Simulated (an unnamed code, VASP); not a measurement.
# InP: VASP beside the unnamed code, part 2 of 2

One calculation is typed for both programs; each brings its own data sets and cutoff. How far apart do they land? The cell is a member of a volume series, scaled by 1.04 from a relaxed one, so a pressure remains.

VASP 6.6.1 and the unnamed code.

So far. Step 2 (unnamed code: single point, PBEsol, volume scaled by 1.04): The run ends at a pressure of -2.38 GPa.

### Step 7. The unnamed code: single point, PBEsol, volume scaled by 1.06

Level of this step: the unnamed code beside VASP: Kohn-Sham DFT, plane waves, PBEsol (unnamed code).

The same cell, functional, mesh and smearing now go to the unnamed code, which takes its cutoff from its data sets.

The cell is a member of a volume series, scaled by 1.06 from a relaxed one, so a pressure remains.

input.yaml

```yaml
crystal:
  lattice:
    - [0.0, 2.99664232, 2.99664232]
    - [2.99664232, 0.0, 2.99664232]
    - [2.99664232, 2.99664232, 0.0]
  atoms:
    - { symbol: In, position: [0.0, 0.0, 0.0] }
    - { symbol: P, position: [0.25, 0.25, 0.25] }
hamiltonian:
  xc: pbesol
  pseudopotentials: { kind: paw }
kpoints:
  mp_grid: { grid: [10, 10, 10] }
scf:
  occupations: { method: gaussian, width: 0.05 }
  n_extra_bands: 4
output:
  forces: true
  stress: true
  eigenvalues: true
```

Run with:

```sh
dft run input.yaml --threads 2 --pin off --max-ram 4608MiB --backend cpu --events-out ev --progress --plain --runs-dir out
```

Numbers of over 12 decimals in the logs are rounded to 6 here.

The program printed:

```text
[...]
Crystal: 2 atoms, lattice volume = 53.819 Å³
Basis set: ecut = 420 eV, 1067 PW (Γ), exchange–correlation on 60×60×60 points (8 copies of the dense FFT grid, shifted against one another)
Bands: 13, of which v1, the nominal top of the filled ones, is band 9 counted from 1 (8 counted from 0)
Symmetry: 24 space group operations
[...]
k-points: 47 of 1000 (time reversal used)
[...]
--- Band table (eV; the first three rows and the last of 47) ---
  k-point 0: bands = [... 5 lower, -5.0315, 6.0731, 6.0731, 6.0731, 6.3306, 10.0812, 10.0812, 10.0812]
  k-point 1: bands = [... 5 lower, -4.9276, 4.8360, 5.9605, 5.9605, 7.2394, 10.1083, 10.2545, 10.2545]
  k-point 2: bands = [... 5 lower, -4.6291, 3.3999, 5.7033, 5.7033, 7.6103, 10.6066, 10.6066, 10.6255]
  k-point 46: bands = [... 5 lower, -2.8531, 0.6640, 3.3963, 3.4438, 9.7568, 9.8525, 11.9484, 12.4677]
[key lines of the parts left out:]
SCF converged after 6 iterations
Free energy (F): -6265.833073 eV
Fermi energy:    6.206856 eV
P = ⅓ Tr σ = -3.3875 GPa (-33.875 kbar)
```

Wall time 2.8 s (2 threads of Arm Neoverse N1, shared host); peak memory 0.34 GiB.

The run ends at a pressure of -3.39 GPa.

### Step 8. Side by side

Compared:

```
              quantity  unnamed  VASP  difference
        pressure (GPa)   -3.39  -3.39        0.00
gap on the k mesh (eV)   0.257  0.255      +0.002
```

A gap on the mesh is an upper bound, since the band edges may lie between its points. The unnamed code's pressure holds a Pulay correction of 0.03 GPa; VASP's holds none.

### Step 9. Further runs

Further runs change the set-up of one program: the unnamed code's method, potentials or start, or VASP's data sets, cutoff or form of LDA. The table gives the unnamed code less VASP for each quantity, since a change that brings one quantity closer may part another.

```
                              run  pressure (GPa)  gap on the k mesh (eV)
                         as above          0.0017                  0.0024
The unnamed code's all-electron LAPW method          0.0049                  0.0013
```

The further unnamed-code run took 17 s on 2 threads of Arm Neoverse N1, shared host.

### Step 10. The unnamed code: single point, PBEsol, volume scaled by 1.08

With cell and atoms fixed, the geometry can't cause a difference; cores, projectors, grids and the points listed under the comparison can. The cell compared in this pair holds 54.83 Å³, against 53.82 Å³ for the pair before.

The cell is a member of a volume series, scaled by 1.08 from a relaxed one, so a pressure remains.

input.yaml, the sections that differ from step 7:

```yaml
crystal:
  lattice:
    - [0.0, 3.01537182, 3.01537182]
    - [3.01537182, 0.0, 3.01537182]
    - [3.01537182, 3.01537182, 0.0]
  atoms:
    - { symbol: In, position: [0.0, 0.0, 0.0] }
    - { symbol: P, position: [0.25, 0.25, 0.25] }
# hamiltonian, kpoints, scf, output: as in step 7
```

The program printed:

```text
[...]
Crystal: 2 atoms, lattice volume = 54.834 Å³
Basis set: ecut = 420 eV, 1067 PW (Γ), exchange–correlation on 60×60×60 points (8 copies of the dense FFT grid, shifted against one another)
Bands: 13, of which v1, the nominal top of the filled ones, is band 9 counted from 1 (8 counted from 0)
Symmetry: 24 space group operations
[...]
k-points: 47 of 1000 (time reversal used)
[...]
P = ⅓ Tr σ = -4.2840 GPa (-42.840 kbar)
--- Band table (eV; the first three rows and the last of 47) ---
  k-point 0: bands = [... 5 lower, -5.1339, 5.8554, 5.8554, 5.8554, 6.0129, 9.8595, 9.8595, 9.8595]
  k-point 1: bands = [... 5 lower, -5.0330, 4.6006, 5.7464, 5.7464, 6.9523, 9.8787, 10.0286, 10.0286]
  k-point 2: bands = [... 5 lower, -4.7438, 3.1951, 5.4967, 5.4967, 7.3331, 10.3691, 10.3739, 10.3739]
  k-point 46: bands = [... 5 lower, -3.0360, 0.5158, 3.2491, 3.3008, 9.5358, 9.5752, 11.6781, 12.2286]
[key lines of the parts left out:]
SCF converged after 6 iterations
Free energy (F): -6265.808708 eV
Fermi energy:    5.941721 eV
```

It took 2.8 s on 2 threads; peak memory 0.34 GiB; 5.4 s of CPU time.

The run ends at a pressure of -4.28 GPa.

### Step 11. VASP: single point, PBEsol, volume scaled by 1.08

The same cell, functional, mesh and smearing now go to VASP, with its own data sets and cutoff.

The input asks for a relaxation, which ended at its first step since no free force or stress exceeded the threshold; so it serves as a single point.

INCAR

```
SYSTEM = InP
PREC = Accurate
ENCUT = 400
EDIFF = 1E-08
NELM = 100
ISMEAR = 0
SIGMA = 0.05
LREAL = .FALSE.
ALGO = Normal
GGA = PS
NBANDS = 15
LORBIT = 11
LWAVE = .FALSE.
LCHARG = .FALSE.
KPAR = 12
IBRION = 2
NSW = 30
ISIF = 4
EDIFFG = -0.002
```

POSCAR

```
InP
1.0
    0.0000000000      3.0153718173      3.0153718173
    3.0153718173      0.0000000000      3.0153718173
    3.0153718173      3.0153718173      0.0000000000
In P
1 1
Direct
    0.0000000000      0.0000000000      0.0000000000
    0.2500000000      0.2500000000      0.2500000000
```

KPOINTS

```
Automatic mesh
0
Gamma
10 10 10
0 0 0
```

PAW data sets: In_d and P (PBE family, release 64).

Run with:

```sh
mpirun -np 12 vasp_std
```

The program printed:

```text
[... set-up lines as in an earlier step ...]
 entering main loop
       N       E                     dE             d eps       ncg     rms          rms(c)
DAV:   1     0.102143200911E+03    0.10214E+03   -0.73406E+03  1424   0.108E+03
DAV:   2    -0.256851779811E+01   -0.10471E+03   -0.10083E+03  1564   0.274E+02
DAV:   3    -0.928813331576E+01   -0.67196E+01   -0.66872E+01  1823   0.733E+01
DAV:   4    -0.945970757159E+01   -0.17157E+00   -0.17153E+00  1800   0.132E+01
[...]
DAV:  14    -0.909880763599E+01   -0.12841E-06   -0.21561E-07  1620   0.413E-03    0.120E-03
DAV:  15    -0.909880761497E+01    0.21017E-07   -0.90570E-09  1575   0.884E-04    0.104E-03
DAV:  16    -0.909880761789E+01   -0.29220E-08   -0.11626E-09  1020   0.374E-04
   1 F= -.90988076E+01 E0= -.90988033E+01  d E =-.909881E+01
[...]
reached required accuracy - stopping structural energy minimisation
```

From OUTCAR (step 11):

```text
  Total       -1.4673009     -1.4673009     -1.4673009      0.0000000      0.0000000      0.0000000
  in kB      -42.8723365    -42.8723365    -42.8723365      0.0000000      0.0000000      0.0000000
  external PRESSURE =     -42.8723365 kB  Pullay stress =       0.0000000 kB

 POSITION                                       TOTAL-FORCE (eV/Angst)
 -----------------------------------------------------------------------------------
      0.00000      0.00000      0.00000        -0.000000      0.000000     -0.000000
      1.50769      1.50769      1.50769         0.000000     -0.000000      0.000000
 -----------------------------------------------------------------------------------
    total drift:                                0.000000      0.000000      0.000000

  FREE ENERGIE OF THE ION-ELECTRON SYSTEM (eV)
  ---------------------------------------------------
  free  energy   TOTEN  =        -9.0988076179 eV

  energy  without entropy=       -9.0987989893  energy(sigma->0) =       -9.09880330

[... 2 parts as in an earlier step ...]

[... 2 further parts left out ...]
[key lines of the parts left out:]
E-fermi :   4.2838
```

### Step 12. Comparison

Both answers:

```
              quantity  unnamed  VASP  difference
        pressure (GPa)   -4.28  -4.29        0.00
gap on the k mesh (eV)   0.157  0.155      +0.002
```

A gap on the mesh is an upper bound, since the band edges may lie between its points. The unnamed code's pressure holds a Pulay correction of 0.03 GPa; VASP's holds none.

### Step 13. Summary of results

```json
{"difference in gap on the k mesh (single point, PBEsol, volume scaled by 1.04)": "0.0022 eV", "difference in gap on the k mesh (single point, PBEsol, volume scaled by 1.06)": "0.0024 eV", "difference in gap on the k mesh (single point, PBEsol, volume scaled by 1.08)": "0.0024 eV"}
```

What this shows: The difference in gap on the k mesh is 0.0024 eV (single point, PBEsol, volume scaled by 1.08), within the 0.08 eV picked in this series as the mark of a large difference. Single point, PBEsol, volume scaled by 1.04, the unnamed code's all-electron LAPW method: the difference in pressure goes from 9.5e-4 to 0.0027 GPa; the difference in gap on the k mesh goes from 0.0022 to 0.0010 eV. Single point, PBEsol, volume scaled by 1.06, the unnamed code's all-electron LAPW method: the difference in pressure goes from 0.0017 to 0.0049 GPa; the difference in gap on the k mesh goes from 0.0024 to 0.0013 eV. Such differences can come from data sets, numerical settings and the points named under the comparisons, not from the functional's error against experiment.

[Lines on the potential files, build, host, timing and source positions are cut from VASP's logs without a mark.]

[Logs are printed without paths, hosts, clocks, repeated set-up lines and the standing remarks that a program may print on its own settings, such as how far it seeks lower states.]

[Hosts, paths, dates, database ids (printed as entryN), source tags and the programs' standing remarks are cut or masked in the printed files.]
